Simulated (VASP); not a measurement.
**CsI: cell size against the level of theory**

How close do the usual functionals, with and without dispersion, come to the cell of CsI? The levels: LDA, PBEsol, PBE, r2SCAN, PBE + D3(BJ), r2SCAN + rVV10, RPBE and rev-vdW-DF2. LASPH is on for some levels and off for others; the table marks which. The start is a cell from a database of measured crystal structures.

Calculated with VASP 6.6.1; LDA; plane waves and PAW (Cs_sv, I), in the first sound run; inputs show where later runs differ.

Most raw output is cut from this account.

### Step 1. The structure

Before any relaxation, the start is as follows. It takes space group Pm-3m (No. 221, cubic). The conventional cell has a = 4.567 Å, b = 4.567 Å, c = 4.567 Å, α = 90.00°, β = 90.00°, γ = 90.00°. Nearest to Cs lie 8 I at 3.95 Å. Nearest to I lie 8 Cs at 3.95 Å. Farther neighbours and most contacts between anions are not listed.

### Step 2. Relaxation with LDA

Properties are meant for the cell that this level of theory prefers, so cell and atoms are relaxed first (ISIF = 3) until forces and stress are small; EDIFFG sets the threshold. LDA, the lowest rung, knows the local density alone.

INCAR reads:

```
SYSTEM = CsI
PREC = Accurate
ENCUT = 520
EDIFF = 1E-06
NELM = 100
ISMEAR = -1
SIGMA = 0.05
LREAL = .FALSE.
ALGO = Normal
GGA = CA
NBANDS = 14
LORBIT = 11
LWAVE = .FALSE.
LCHARG = .FALSE.
KPAR = 2
IBRION = 2
NSW = 60
ISIF = 3
EDIFFG = -0.01
```

POSCAR reads:

```
CsI
1.0
    4.5667000000      0.0000000000      0.0000000000
    0.0000000000      4.5667000000      0.0000000000
    0.0000000000      0.0000000000      4.5667000000
Cs I
1 1
Direct
    0.0000000000      0.0000000000      0.0000000000
    0.5000000000      0.5000000000      0.5000000000
```

KPOINTS reads:

```
Automatic mesh
0
Gamma
5 5 5
0 0 0
```

The projector-augmented-wave data sets are Cs_sv and I (PBE family, release 64).

Run with:

```console
$ mpirun -np 2 vasp_std
```

The job ended after 24 s (2 MPI ranks of Intel Xeon Platinum 8488C (Sapphire Rapids), shared host; peak memory 0.34 GiB; 38 s of CPU time).

The gap is read on the k-mesh alone, so it is an upper bound where the band edges lie off the mesh. The PAW data sets were made with PBE, though LDA sets exist; this is a small mismatch. After so large a change of volume the plane waves of the start cell no longer fit, so the final stress carries a basis-set error. The run keeps the 48 symmetry operations of its start, so it cannot find a distortion of lower symmetry.

Relaxation path:

```csv
step,energy less that of the first step (eV),largest force (eV/Å),pressure (GPa),volume (Å³)
1,0.0000,0.0000,-1.35,95.24
2,-0.0352,0.0000,-0.69,89.82
3,-0.0443,0.0000,-0.06,86.12
4,-0.0443,0.0000,0.01,85.76
```

```csv
"conventional cell, symmetrised",before,after,change
a (Å),4.567,4.410,-3.4 %
b (Å),4.567,4.410,-3.4 %
c (Å),4.567,4.410,-3.4 %
volume (Å³/atom),47.62,42.88,-9.9 %
```

The relaxed structure:

```
Cs I
1.0
     4.40995    0.00000    0.00000
     0.00000    4.40995    0.00000
     0.00000    0.00000    4.40995
Cs I
1 1
Direct
  0.00000 0.00000 0.00000
  0.50000 0.50000 0.50000
```

Numbers from this step:

| Property | Result |
| --- | --- |
| electrons | 16 |
| bands | 14 |
| irreducible k-points | 10 |
| symmetry operations | 48 |
| free energy (TOTEN) | -6.231 eV |
| Fermi energy | 2.301 eV |
| pressure | 0.008107 GPa |
| metallic | no |
| valence top at k | 0.4, 0.4, 0 |
| conduction bottom at k | 0, 0, 0 |
| least direct gap at k | 0, 0, 0 |
| SCF cycles over all ionic steps | 39 |
| gap on the k-mesh | 3.829 eV |
| least direct gap on the k-mesh | 3.83 eV |

It ends with forces that vanish by symmetry and a pressure of 0.01 GPa. The volume lies -9.9 % from that of the database's start, which holds the thermal and zero-point expansion of its experiment. LDA is known to overbind. The conventional cell has a = 4.410 Å.

### Step 3. Relaxation with PBEsol

This step: PBEsol; plane waves and PAW (Cs_sv, I) (VASP 6.6.1).

PBEsol restores the gradient expansion of exchange and is tuned for the cells of solids.

INCAR: that of step 2 with these lines changed.

```diff
@@ -9,3 +9,3 @@
 ALGO = Normal
-GGA = CA
+GGA = PS
 NBANDS = 14
```

POSCAR is that of step 2.

KPOINTS is that of step 2.

Run with:

```console
$ mpirun -np 2 vasp_std
```

Wall time 21 s (2 MPI ranks); peak memory 0.41 GiB.

The PAW data sets were made with PBE, which is usual practice but a small mismatch for other functionals.

Relaxation path:

```csv
step,energy less that of the first step (eV),largest force (eV/Å),pressure (GPa),volume (Å³)
1,0.0000,0.0000,-0.41,95.24
2,-0.0033,0.0000,-0.22,93.58
3,-0.0044,0.0000,-0.02,92.06
```

```csv
"conventional cell, symmetrised",before,after,change
a (Å),4.567,4.515,-1.1 %
b (Å),4.567,4.515,-1.1 %
c (Å),4.567,4.515,-1.1 %
volume (Å³/atom),47.62,46.03,-3.3 %
```

Final coordinates:

```
Cs I
1.0
     4.51538    0.00000    0.00000
     0.00000    4.51538    0.00000
     0.00000    0.00000    4.51538
Cs I
1 1
Direct
  0.00000 0.00000 0.00000
  0.50000 0.50000 0.50000
```

Numbers from this step:

- free energy (TOTEN): -5.774 eV
- Fermi energy: 1.954 eV
- pressure: -0.02058 GPa
- SCF cycles over all ionic steps: 28
- gap on the k-mesh: 3.864 eV
- least direct gap on the k-mesh: 3.897 eV

It ends at 46.03 Å³/atom, -3.3 % from the start, with -0.02 GPa left. The conventional cell has a = 4.515 Å.

### Step 4. Relaxation with PBE

This step: PBE; plane waves and PAW (Cs_sv, I) (VASP 6.6.1).

PBE, the usual starting point, adds the gradient of the density.

INCAR: that of step 3 with these lines changed.

```diff
@@ -9,3 +9,3 @@
 ALGO = Normal
-GGA = PS
+GGA = PE
 NBANDS = 14
```

POSCAR is that of step 3.

KPOINTS is that of step 3.

Run with:

```console
$ mpirun -np 2 vasp_std
```

The job ended after 31 s (2 MPI ranks; peak memory 0.41 GiB).

Step by step:

```csv
step,energy less that of the first step (eV),largest force (eV/Å),pressure (GPa),volume (Å³)
1,0.0000,0.0000,0.80,95.24
2,-0.0117,0.0000,0.36,98.56
3,-0.0147,0.0000,-0.13,103.32
4,-0.0153,0.0000,-0.01,101.96
```

```csv
"conventional cell, symmetrised",before,after,change
a (Å),4.567,4.672,+2.3 %
b (Å),4.567,4.672,+2.3 %
c (Å),4.567,4.672,+2.3 %
volume (Å³/atom),47.62,50.98,+7.1 %
```

Final coordinates:

```
Cs I
1.0
     4.67171    0.00000    0.00000
     0.00000    4.67171    0.00000
     0.00000    0.00000    4.67171
Cs I
1 1
Direct
  0.00000 0.00000 0.00000
  0.50000 0.50000 0.50000
```

It ends at 50.98 Å³/atom, +7.1 % from the start, with -0.01 GPa left. The conventional cell has a = 4.672 Å.

### Step 5. Relaxation with r2SCAN

This step: r2SCAN; plane waves and PAW (Cs_sv, I) (VASP 6.6.1).

r2SCAN adds the kinetic-energy density, costs more than a GGA and is run with LASPH.

INCAR: that of step 4 with these lines changed.

```diff
@@ -9,3 +9,4 @@
 ALGO = Normal
-GGA = PE
+METAGGA = R2SCAN
+LASPH = .TRUE.
 NBANDS = 14
```

POSCAR is that of step 4.

KPOINTS is that of step 4.

Run with:

```console
$ mpirun -np 2 vasp_std
```

Wall time 69 s (2 MPI ranks); peak memory 0.43 GiB; 2.2 min of CPU time.

Relaxation path:

```csv
step,energy less that of the first step (eV),largest force (eV/Å),pressure (GPa),volume (Å³)
1,0.0000,0.0000,0.42,95.24
2,-0.0032,0.0000,0.17,96.98
3,-0.0037,0.0000,-0.07,98.82
4,-0.0038,0.0000,-0.01,98.30
```

```csv
"conventional cell, symmetrised",before,after,change
a (Å),4.567,4.615,+1.1 %
b (Å),4.567,4.615,+1.1 %
c (Å),4.567,4.615,+1.1 %
volume (Å³/atom),47.62,49.15,+3.2 %
```

Final coordinates:

```xyz
2
Lattice="4.6151 0.0000 0.0000 0.0000 4.6151 0.0000 0.0000 0.0000 4.6151" Properties=species:S:1:pos:R:3 pbc="T T T"
Cs    0.0000    0.0000    0.0000
I     2.3076    2.3076    2.3076
```

It ends at 49.15 Å³/atom, +3.2 % from the start, with -0.01 GPa left. The conventional cell has a = 4.615 Å.

### Step 6. Relaxation with PBE + D3(BJ)

This step: PBE with D3(BJ); plane waves and PAW (Cs_sv, I) (VASP 6.6.1).

A dispersion term adds the long-range attraction that semilocal functionals lack. D3 with Becke-Johnson damping keeps a finite attraction at short range.

INCAR: that of step 5 with these lines changed.

```diff
@@ -9,4 +9,4 @@
 ALGO = Normal
-METAGGA = R2SCAN
-LASPH = .TRUE.
+GGA = PE
+IVDW = 12
 NBANDS = 14
```

POSCAR is that of step 5.

KPOINTS is that of step 5.

Run with:

```console
$ mpirun -np 2 vasp_std
```

Wall time 12 s (2 MPI ranks); peak memory 0.4 GiB.

It ends at 47.62 Å³/atom, under 0.05 % from the start, with 0.00 GPa left. The conventional cell has a = 4.567 Å. Against plain PBE, the dispersion term moves a by -2.2 %.

### Step 7. Relaxation with r2SCAN + rVV10

This step: r2SCAN with rVV10; plane waves and PAW (Cs_sv, I) (VASP 6.6.1).

LUSE_VDW switches on a nonlocal correlation term for dispersion.

INCAR: that of step 6 with these lines changed.

```diff
@@ -9,4 +9,8 @@
 ALGO = Normal
-GGA = PE
-IVDW = 12
+METAGGA = R2SCAN
+LUSE_VDW = .TRUE.
+IVDW_NL = 2
+BPARAM = 11.95
+CPARAM = 0.0093
+LASPH = .TRUE.
 NBANDS = 14
```

POSCAR is that of step 6.

KPOINTS is that of step 6.

Run with:

```console
$ mpirun -np 2 vasp_std
```

Wall time 3.7 min (2 MPI ranks); peak memory 0.78 GiB; 7.2 min of CPU time.

It ends at 47.12 Å³/atom, -1.0 % from the start, with -0.01 GPa left. The conventional cell has a = 4.551 Å. Against plain r2SCAN, the dispersion term moves a by -1.4 %.

### Step 8. Relaxation with RPBE

This step: RPBE; plane waves and PAW (Cs_sv, I) (VASP 6.6.1).

RPBE by itself binds more weakly than PBE and expands cells.

INCAR: that of step 7 with these lines changed.

```diff
@@ -9,8 +9,3 @@
 ALGO = Normal
-METAGGA = R2SCAN
-LUSE_VDW = .TRUE.
-IVDW_NL = 2
-BPARAM = 11.95
-CPARAM = 0.0093
-LASPH = .TRUE.
+GGA = RP
 NBANDS = 14
```

POSCAR is that of step 7.

KPOINTS is that of step 7.

Run with:

```console
$ mpirun -np 2 vasp_std
```

Elapsed: 41 s, on 2 MPI ranks; peak memory 0.4 GiB.

It ends at 57.87 Å³/atom, +21.5 % from the start, with 0.00 GPa left. The conventional cell has a = 4.873 Å. That is far more than a functional's usual error.

### Step 9. Relaxation with rev-vdW-DF2

This step: rev-vdW-DF2; plane waves and PAW (Cs_sv, I) (VASP 6.6.1).

rev-vdW-DF2 revises the exchange of vdW-DF2 for solids.

INCAR: that of step 8 with these lines changed.

```diff
@@ -9,3 +9,9 @@
 ALGO = Normal
-GGA = RP
+GGA = MK
+AGGAC = 0
+LUSE_VDW = .TRUE.
+PARAM1 = 0.1234
+PARAM2 = 0.711357
+ZAB_VDW = -1.8867
+LASPH = .TRUE.
 NBANDS = 14
```

POSCAR is that of step 8.

KPOINTS is that of step 8.

Run with:

```console
$ mpirun -np 2 vasp_std
```

The job ended after 2.8 min (2 MPI ranks; peak memory 0.91 GiB; 5.4 min of CPU time).

It ends at 46.89 Å³/atom, -1.5 % from the start, with -0.01 GPa left. The conventional cell has a = 4.543 Å.

### Step 10. The cells as a table

This step: relaxed cells at several levels; plane waves and PAW (VASP 6.6.1).

Derived from the runs above.

Lengths are those of the conventional cell; cost is the wall time of each run, as given at its step, times its ranks, without the set-up around it; LASPH differs between rows, which moves results and costs too. Results by level, by row:

```csv
level,volume (Å³/atom),change from the start (%),a (Å),cost (core minutes),LASPH
LDA,42.88,-9.9,4.41,0.8,off
PBEsol,46.03,-3.3,4.515,0.7,off
PBE,50.98,7.1,4.672,1.03,off
r2SCAN,49.15,3.2,4.615,2.3,on
PBE + D3(BJ),47.62,0,4.567,0.407,off
r2SCAN + rVV10,47.12,-1,4.551,7.37,on
RPBE,57.87,21.5,4.873,1.37,off
rev-vdW-DF2,46.89,-1.5,4.543,5.57,on
```

### Step 11. Outcome

* volume, LDA: 42.88 Å³/atom
* volume, PBEsol: 46.03 Å³/atom
* volume, PBE: 50.98 Å³/atom
* volume, r2SCAN: 49.15 Å³/atom
* volume, PBE + D3(BJ): 47.62 Å³/atom
* volume, r2SCAN + rVV10: 47.12 Å³/atom
* volume, RPBE: 57.87 Å³/atom
* volume, rev-vdW-DF2: 46.89 Å³/atom

In words: For CsI the levels give volumes between 42.88 Å³/atom (LDA) and 57.87 Å³/atom (RPBE), a spread of 35.0 %, while the cost of the finished runs spans a factor of 18. Against the volume of the start, a cell from experiment, PBE + D3(BJ) comes nearest (under 0.05 %) and RPBE lies farthest (+21.5 %); thermal expansion is in that cell alone. Within 2 % of it: PBE + D3(BJ), r2SCAN + rVV10 and rev-vdW-DF2. The costs hold the number of ionic steps as well as the price of the functional. Adding D3(BJ) to PBE changes the volume by -6.6 % (a by -2.2 %). Adding rVV10 to r2SCAN changes the volume by -4.1 % (a by -1.4 %). Within 0.02 Å all end in space group Pm-3m; the runs can't lower the symmetry of the start. LASPH is on for some levels and off for others, so differences between them are not the functional's alone. Each is a single relaxation on the plane waves of the start cell, so larger changes of volume carry a basis-set error that was not tested here. Zero-point and thermal expansion are not included.

[Lines on the potential files, build, host, timing and source positions are cut from VASP's logs without a mark.]

[Logs are printed without paths, hosts, clocks, repeated set-up lines and the standing remarks that a program may print on its own settings, such as how far it seeks lower states.]

[Hosts, paths, dates, database ids (printed as entryN), source tags and the programs' standing remarks are cut or masked in the printed files.]

[A measured line is paired with the nearest computed mode of its activity, which favours agreement.]

[In band tables of VASP the shares of atoms and orbitals are scaled to a sum of 1 inside the atoms' spheres.]
